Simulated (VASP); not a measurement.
# Sr16Cl31 (a cell with a defect) in VASP: single point with PBE

Aim: the single point of Sr16Cl31 (a cell with a defect) with PBE.

Program: VASP 6.6.1. These are calculated values, not measurements. Logs are shortened: lines on timing, memory, paths and dates and some standing lists are left out, and cuts for length are marked.

## 1. The cell of the first run

The cell holds a defect, 47 atoms: a = 12.192 Å, b = 12.192 Å, c = 12.192 Å, α = 109.47°, β = 109.47°, γ = 109.47°.

## 2. Single point, PBE

INCAR reads:

```
SYSTEM = Sr16Cl31
ALGO = Normal ; EDIFF = 1E-6
ENCUT = 520 ; GGA = PE
ISIF = 2 ; ISMEAR = -1
LASPH = .True. ; LCHARG = .False.
LREAL = Auto ; LWAVE = .False.
NBANDS = 218 ; NELECT = 376.0
NELM = 80 ; PREC = Accurate
SIGMA = 0.01
```

KPOINTS reads:

```
k-points
0
Gamma
  1 1 1
  0 0 0
```

POSCAR reads:

```
Sr16Cl31
1.0
   -7.0387726700      7.0387726700      7.0387726700
    7.0387726700     -7.0387726700      7.0387726700
    7.0387726700      7.0387726700     -7.0387726700
Sr Cl
16 31
Direct
    0.0019181906      0.0015768721      0.0015223258
    0.0017057402      0.2512144642      0.7516969529
   -0.0018743096      0.4995719760      0.4995866931
   -0.0018425752      0.7493969872      0.2499085742
    0.2514040270      0.0013390984      0.7515560526
    0.2499810933      0.2496524246      0.4982942094
    0.2438267871      0.4997830814      0.2499800033
    0.2503068339      0.7481991743      0.0001028622
    0.4999297742     -0.0020935827      0.4998185680
    0.5000355251      0.2430662772      0.2499822752
    0.4998433393      0.4996736360     -0.0071424490
    0.4998867210      0.7495340232      0.7481933992
    0.7497901644     -0.0020831194      0.2498800159
    0.7486597302      0.2500357612      0.0001954022
    0.7497700143      0.4995279702      0.7480896836
    0.7562742855      0.7561730457      0.5064833698
   -0.0002585535     -0.0004926313      0.2500115251
   -0.0014406397      0.2512373906      0.0014210420
   -0.0003059748      0.4994668176      0.7497714894
    0.0018674490      0.7529782174      0.5028588958
    0.2515629522     -0.0019613798      0.0010043931
    0.2508673421      0.2504348829      0.7478860973
    0.2469100963      0.4995241373      0.4985878772
    0.2470192492      0.7483875764      0.2498495297
    0.4998104358     -0.0001282114      0.7504596058
    0.5003084589      0.2468640314      0.4992093059
    0.5001144264      0.7490894926     -0.0030260470
    0.7530624947      0.0013741477      0.5026016596
    0.7487971363      0.2462568030      0.2496282221
    0.7489846424      0.4997399477     -0.0035322816
    0.7529622278      0.7522300672      0.7517535275
    0.0050238395      0.0049615091      0.7554283187
   -0.0000256201      0.2497591125      0.5000375926
   -0.0052451993      0.4998247189      0.2500488612
    0.0003789156      0.7499970717      0.0000741666
    0.2501065812     -0.0004142622      0.4998216403
    0.2593310756      0.2586338996      0.2500849062
    0.2593585204      0.4998740806      0.0089008859
    0.2495078385      0.7492793507      0.7494661289
    0.5000021285     -0.0055339044      0.2501496262
    0.5004867358      0.2598136267      0.0096150800
    0.4996060924      0.4995730636      0.7444306534
    0.5001360855      0.7409335612      0.4912427050
    0.7503515859     -0.0003344111     -0.0003261044
    0.7500076096      0.2491590454      0.7498340121
    0.7405892565      0.4995846147      0.4901948524
    0.7400875067      0.7396535635      0.2495005641
```

Potentials or basis: VASP PAW PBE potentials, release 64 (Sr_sv, Cl).

On the command line:

```sh
cat potpaw_PBE.64/Sr_sv/POTCAR potpaw_PBE.64/Cl/POTCAR > POTCAR
mpirun -np 1 vasp_gam > vasp.out
```

OUTCAR:

```text
SYSTEM = Sr16Cl31
   EDIFF = 1E-6
   ENCUT = 520
   GGA = PE
   ISIF = 2
   ISMEAR = -1
   LASPH = .True.
   LREAL = Auto
   NELECT = 376.0
   NELM = 80
   PREC = Accurate

 ion  position               nearest neighbor table
   1  0.002  0.002  0.002-  32 3.03  31 3.04  17 3.05  44 3.05  35 3.06  18 3.06  21 3.06  37 3.10
                            16 4.93   6 4.95  10 4.96   7 4.96   5 4.97   2 4.97  13 4.98   4 4.98
   2  0.002  0.251  0.752-  32 3.03  28 3.04  19 3.04  45 3.05  33 3.06  22 3.06  18 3.06  38 3.10
                            16 4.93   8 4.95  11 4.96   7 4.96   1 4.97   5 4.97  15 4.98   3 4.98
   3  0.998  0.500  0.500-  34 3.03  23 3.04  19 3.04  39 3.05  33 3.06  29 3.06  20 3.06  46 3.10
                             7 4.93  15 4.95  10 4.96  16 4.96  14 4.97   4 4.97   2 4.98   8 4.98
   4  0.998  0.749  0.250-  34 3.03  24 3.04  17 3.04  20 3.05  36 3.06  35 3.06  30 3.06  47 3.11
                             7 4.93  13 4.95  11 4.96  16 4.96  14 4.97   3 4.97   6 4.98   1 4.98
   5  0.251  0.001  0.752-  20 3.03  32 3.03  25 3.04  21 3.05  22 3.05  36 3.06  39 3.06  41 3.11
                            16 4.93  14 4.95  11 4.96  10 4.96   1 4.97   2 4.97   9 4.98  12 4.98
   6  0.250  0.250  0.498-  42 3.03  22 3.04  17 3.04  36 3.06  33 3.06  23 3.06  26 3.06  37 3.10
                            11 4.92   1 4.95  10 4.96   7 4.96  15 4.98  12 4.98  13 4.98   4 4.98
   7  0.244  0.500  0.250-  43 3.01  38 3.01  37 3.01  18 3.02  24 3.02  23 3.02  34 3.04  14 4.93
                             4 4.93   3 4.93   9 4.96   1 4.96  12 4.96   2 4.96   8 4.96   6 4.96
   8  0.250  0.748  0.000-  40 3.03  21 3.04  19 3.05  35 3.05  27 3.05  39 3.06  24 3.06  38 3.10
                            10 4.93   2 4.95  11 4.96   7 4.96  13 4.97   9 4.97   3 4.98  15 4.98
   9  0.500  0.998  0.500-  40 3.03  26 3.04  25 3.05  36 3.05  45 3.05  24 3.06  28 3.06  43 3.10
                            10 4.93  12 4.94  16 4.96   7 4.96   8 4.97  13 4.98   5 4.98  14 4.98
  10  0.500  0.243  0.250-  46 3.00  37 3.00  41 3.01  21 3.02  29 3.02  26 3.02  40 3.03   8 4.93
                            13 4.93   9 4.93   3 4.96  15 4.96   1 4.96   6 4.96  14 4.96   5 4.96
  11  0.500  0.500  0.993-  47 3.00  41 3.00  38 3.00  22 3.02  30 3.02  27 3.02  42 3.03  12 4.92
                             6 4.92  15 4.92   8 4.96   2 4.96  13 4.96   4 4.96   5 4.96  14 4.96
[... 39 lines left out ...]
  46  0.741  0.500  0.490-  10 3.00  16 3.00   3 3.10  15 3.11
  47  0.740  0.740  0.250-  11 3.00  16 3.01   4 3.11  13 3.11

  LATTYP: Found a body centered cubic cell.
 ALAT       =    14.0775453400

  Lattice vectors:

 A1 = (  -7.0387726700,   7.0387726700,   7.0387726700)
 A2 = (   7.0387726700,  -7.0387726700,   7.0387726700)
 A3 = (   7.0387726700,   7.0387726700,  -7.0387726700)

Analysis of symmetry for initial positions (statically):
=====================================================================
 Subroutine PRICEL returns:
 Original cell was already a primitive cell.

 Routine SETGRP: Setting up the symmetry group for a
 body centered cubic supercell.

 Subroutine GETGRP returns: Found  1 space group operations
 (whereof  1 operations were pure point group operations)
 out of a pool of 48 trial point group operations.

The static configuration has the point symmetry C_1 .

Analysis of symmetry for dynamics (positions and initial velocities):
=====================================================================
 Subroutine PRICEL returns:
 Original cell was already a primitive cell.

 Routine SETGRP: Setting up the symmetry group for a
 body centered cubic supercell.

 Subroutine GETGRP returns: Found  1 space group operations
 (whereof  1 operations were pure point group operations)
 out of a pool of 48 trial point group operations.

The dynamic configuration has the point symmetry C_1 .

 Subroutine INISYM returns: Found  1 space group operations
 (whereof  1 operations are pure point group operations),
 and found     1 'primitive' translations

----------------------------------------------------------------------------------------

                                     Primitive cell

  volume of cell :    1394.9248

  direct lattice vectors                    reciprocal lattice vectors
    -7.038772670  7.038772670  7.038772670     0.000000000  0.071035111  0.071035111
     7.038772670 -7.038772670  7.038772670     0.071035111  0.000000000  0.071035111
     7.038772670  7.038772670 -7.038772670     0.071035111  0.071035111  0.000000000

  length of vectors
    12.191511887 12.191511887 12.191511887     0.100458818  0.100458818  0.100458818

  position of ions in fractional coordinates (direct lattice)
     0.001918191  0.001576872  0.001522326
     0.001705740  0.251214464  0.751696953
     0.998125690  0.499571976  0.499586693
     0.998157425  0.749396987  0.249908574
     0.251404027  0.001339098  0.751556053
     0.249981093  0.249652425  0.498294209
[... 39 lines left out ...]
     0.740589257  0.499584615  0.490194852
     0.740087507  0.739653563  0.249500564

  ion indices of the primitive-cell ions
   primitive index   ion index
                 1           1
                 2           2
                 3           3
                 4           4
                 5           5
                 6           6
[... 39 lines left out ...]
                46          46
                47          47

----------------------------------------------------------------------------------------

 KPOINTS: k-points

Automatic generation of k-mesh.
 Grid dimensions read from file:
 generate k-points for:    1    1    1

 Generating k-lattice:

  Cartesian coordinates                     Fractional coordinates (reciprocal lattice)
     0.000000000  0.071035111  0.071035111     1.000000000  0.000000000  0.000000000
     0.071035111  0.000000000  0.071035111     0.000000000  1.000000000  0.000000000
     0.071035111  0.071035111  0.000000000     0.000000000  0.000000000  1.000000000

  Length of vectors
     0.100458818  0.100458818  0.100458818

  Shift w.r.t. Gamma in fractional coordinates (k-lattice)
     0.000000000  0.000000000  0.000000000

 Subroutine IBZKPT returns following result:
 ===========================================

 Found      1 irreducible k-points:

 Following reciprocal coordinates:
            Coordinates               Weight
  0.000000  0.000000  0.000000      1.000000
   k-points           NKPTS =      1   k-points in BZ     NKDIM =      1   number of bands    NBANDS=    218
   number of dos      NEDOS =    301   number of ions     NIONS =     47
   total plane-waves  NPLWV = 884736
   dimension x,y,z NGX =    96 NGY =   96 NGZ =   96
   dimension x,y,z NGXF=   192 NGYF=  192 NGZF=  192
   ions per type =              16  31
   NGX,Y,Z   is equivalent  to a cutoff of  13.09, 13.09, 13.09 a.u.
   NGXF,Y,Z  is equivalent  to a cutoff of  26.18, 26.18, 26.18 a.u.
 SYSTEM =  Sr16Cl31
   PREC   = accura    normal or accurate (medium, high low for compatibility)
   ISTART =      0    job   : 0-new  1-cont  2-samecut
   ICHARG =      2    charge: 1-file 2-atom 10-const
   ISPIN  =      1    spin polarized calculation?
   LNONCOLLINEAR =      F non collinear calculations
   LSORBIT =      F    spin-orbit coupling
   LASPH  =      T    aspherical Exc in radial PAW
   ENCUT  =  520.0 eV  38.22 Ry    6.18 a.u.  22.67 22.67 22.67*2*pi/ulx,y,z
   NELM   =     80;   NELMIN=  2; NELMDL= -5     # of ELM steps
   EDIFF  = 0.1E-05   stopping-criterion for ELM
   LREAL  =      T    real-space projection
   EDIFFG = 0.1E-04   stopping-criterion for IOM
   NSW    =      0    number of steps for IOM
   IBRION =     -1    ionic relax: 0-MD 1-quasi-New 2-CG
   NFREE  =      0    steps in history (QN), initial steepest desc. (CG)
   ISIF   =      2    stress and relaxation
   ISYM   =      2    0-nonsym 1-usesym 2-fastsym
   POTIM  = 0.5000    time-step for ionic-motion
   TEBEG  =    0.0;   TEEND  =   0.0 temperature during run
   PSTRESS=    0.0 pullay stress
   NELECT =     376.0000    total number of electrons
   NUPDOWN=      -1.0000    fix difference up-down
   EMIN   =  10.00;   EMAX   =-10.00  energy-range for DOS
   EFERMI =   0.00;   METHOD = LEGACY
   ISMEAR =    -1;   SIGMA  =   0.01  broadening in eV -4-tet -1-fermi 0-gaus
   EFERMI_NEDOS =   21; number of points for ismear=-14 and -15
   IALGO  =     38    algorithm
   IMIX   =      4    mixing-type and parameters
     AMIX     =   0.40;   BMIX     =  1.00
     AMIX_MAG =   1.60;   BMIX_MAG =  1.00
  volume/ion in A,a.u.               =      29.68       200.29
  Fermi-wavevector in a.u.,A,eV,Ry     =   1.057517  1.998417 15.215957  1.118341
  Thomas-Fermi vector in A             =   2.192792
   LORBIT       =      0    0 simple, 1 ext, 2 COOP (PROOUT), +10 PAW based schemes
   GGA     = PE    functional components
   LHFCALC =     F    Hartree Fock is set to
   AEXX    =    0.0000 exact exchange contribution
   IVDW    =     0    specifies the selected vdW correction
   LEPSILON=     F    determine dielectric tensor
   LRPA    =     F    only Hartree local field effects (RPA)
 non-spin polarized calculation
  energy-cutoff  :      520.00
  volume of cell :     1394.92
 maximum number of plane-waves:     18740
 NGX is ok and might be reduce to    90
   NGX = 45   NGY = 45   NGZ = 45

 number of electron     375.9999976 magnetization

 Free energy of the ion-electron system (eV)
  ---------------------------------------------------
  ext. energy  EPLUGINS =         0.00000000
  ---------------------------------------------------
  free energy    TOTEN  =      -202.48994697 eV

  energy without entropy =     -202.48994697  energy(sigma->0) =     -202.48994697

 E-fermi :   0.1916     XC(G=0):  -8.0477

 val. band max:       -0.0843985330   @ k =   0.0000   0.0000   0.0000
 cond. band min:       4.2328509967   @ k =   0.0000   0.0000   0.0000
 fundamental gap:      4.3172495297
 Fermi energy:         0.1916343082

 k-point     1 :       0.0000    0.0000    0.0000
  band No.  band energies     occupation
      1     -33.3442      2.00000
      2     -33.3341      2.00000
      3     -33.3304      2.00000
      4     -33.3248      2.00000
      5     -33.0110      2.00000
      6     -33.0096      2.00000
[... 192 lines left out ...]
    199       6.0649      0.00000
    200       6.0652      0.00000
 [bands above 200 left out]

------------------------ aborting loop because EDIFF is reached ----------------------------------------

  FORCE on cell =-STRESS in cart. coord.  units (eV):
  Direction    XX          YY          ZZ          XY          YZ          ZX
  --------------------------------------------------------------------------------------
  -------------------------------------------------------------------------------------
  Total       -6.1125732     -6.1148644     -6.1231889      0.0071604     -0.0036532      0.0121824
  in kB       -7.0207554     -7.0233871     -7.0329484      0.0082243     -0.0041960      0.0139924
  external PRESSURE =      -7.0256970 kB  Pullay stress =       0.0000000 kB

 VOLUME and BASIS-vectors are now :
 -----------------------------------------------------------------------------
  energy-cutoff  :      520.00
  volume of cell :     1394.92
      direct lattice vectors                 reciprocal lattice vectors
    -7.038772670  7.038772670  7.038772670     0.000000000  0.071035111  0.071035111
     7.038772670 -7.038772670  7.038772670     0.071035111  0.000000000  0.071035111
     7.038772670  7.038772670 -7.038772670     0.071035111  0.071035111  0.000000000

 POSITION                                       TOTAL-FORCE (eV/Angst)
 -----------------------------------------------------------------------------------
      0.00831      0.01312      0.01389        -0.044250     -0.039024     -0.097378
      7.04726      3.53479     -3.51078        -0.044177     -0.091703     -0.041668
      0.00727      7.02568      7.02548        -0.041909      0.089244      0.041996
      0.00808      3.51002     10.54159        -0.044337      0.039045      0.092965
      3.52988      7.05018     -3.51103        -0.085649     -0.038828     -0.039710
      3.50507      3.50969      0.00943         0.042764      0.042190     -0.088727
[... 39 lines left out ...]
      1.75399      5.14675      5.27893         0.002692     -0.358926     -0.001077
      1.75312      1.75923      8.65938         0.005079      0.001898     -0.356921
 -----------------------------------------------------------------------------------
    total drift:                                0.007858     -0.001501     -0.002149

  FREE ENERGIE OF THE ION-ELECTRON SYSTEM (eV)
  ---------------------------------------------------
  free  energy   TOTEN  =      -202.4899469663 eV

  energy  without entropy=     -202.4899469663  energy(sigma->0) =     -202.48994697
```

It took 12 min on 1 thread of Intel Xeon Platinum 8375C at 2.90GHz (Ice Lake), shared host; peak memory 1.5 GiB.

Results:

* Free energy: -202.4899 eV
* Largest force: 0.698 eV/Å

Forces on the atoms (eV/Å):
```
Sr  -0.044 -0.039 -0.097
Sr  -0.044 -0.092 -0.042
Sr  -0.042  0.089  0.042
Sr  -0.044  0.039  0.093
Sr  -0.086 -0.039 -0.040
Sr   0.043  0.042 -0.089
Sr   0.403 -0.403 -0.404
Sr   0.044 -0.095  0.039
Sr   0.090 -0.040  0.043
Sr  -0.403  0.398 -0.393
Sr  -0.396 -0.392  0.396
Sr   0.090  0.043 -0.041
Sr   0.039 -0.040  0.090
Sr  -0.089  0.040  0.038
Sr   0.043  0.091 -0.038
Sr   0.393  0.402  0.405
Cl  -0.002  0.000  0.001
Cl   0.025  0.062  0.063
Cl   0.003  0.000  0.002
Cl   0.028 -0.061 -0.066
Cl   0.060  0.022  0.058
Cl   0.060  0.060  0.026
Cl  -0.062 -0.026  0.063
Cl  -0.062  0.063 -0.026
Cl  -0.005 -0.002  0.005
Cl  -0.027 -0.065  0.061
Cl  -0.029  0.061 -0.062
Cl  -0.058  0.026 -0.064
Cl   0.064 -0.062 -0.023
Cl   0.062 -0.022 -0.062
Cl  -0.059 -0.064  0.026
Cl  -0.051 -0.046 -0.045
Cl  -0.002  0.000  0.002
Cl  -0.049  0.046  0.045
Cl   0.000  0.000  0.000
Cl   0.000 -0.002  0.001
Cl   0.003 -0.005  0.364
Cl   0.002  0.366 -0.005
Cl   0.002  0.004  0.001
Cl   0.046 -0.047  0.045
Cl   0.359  0.000 -0.010
Cl   0.046  0.047 -0.045
Cl  -0.366 -0.002 -0.002
Cl   0.003 -0.002 -0.001
Cl   0.003 -0.002  0.001
Cl   0.003 -0.359 -0.001
Cl   0.005  0.002 -0.357
```

Caveat: the k points lie up to 0.63 Å⁻¹ apart; the cell carries a net charge on a neutralising background, which shifts energy and pressure; the cell is charged against a uniform background, so pressure and absolute levels hang on convention.
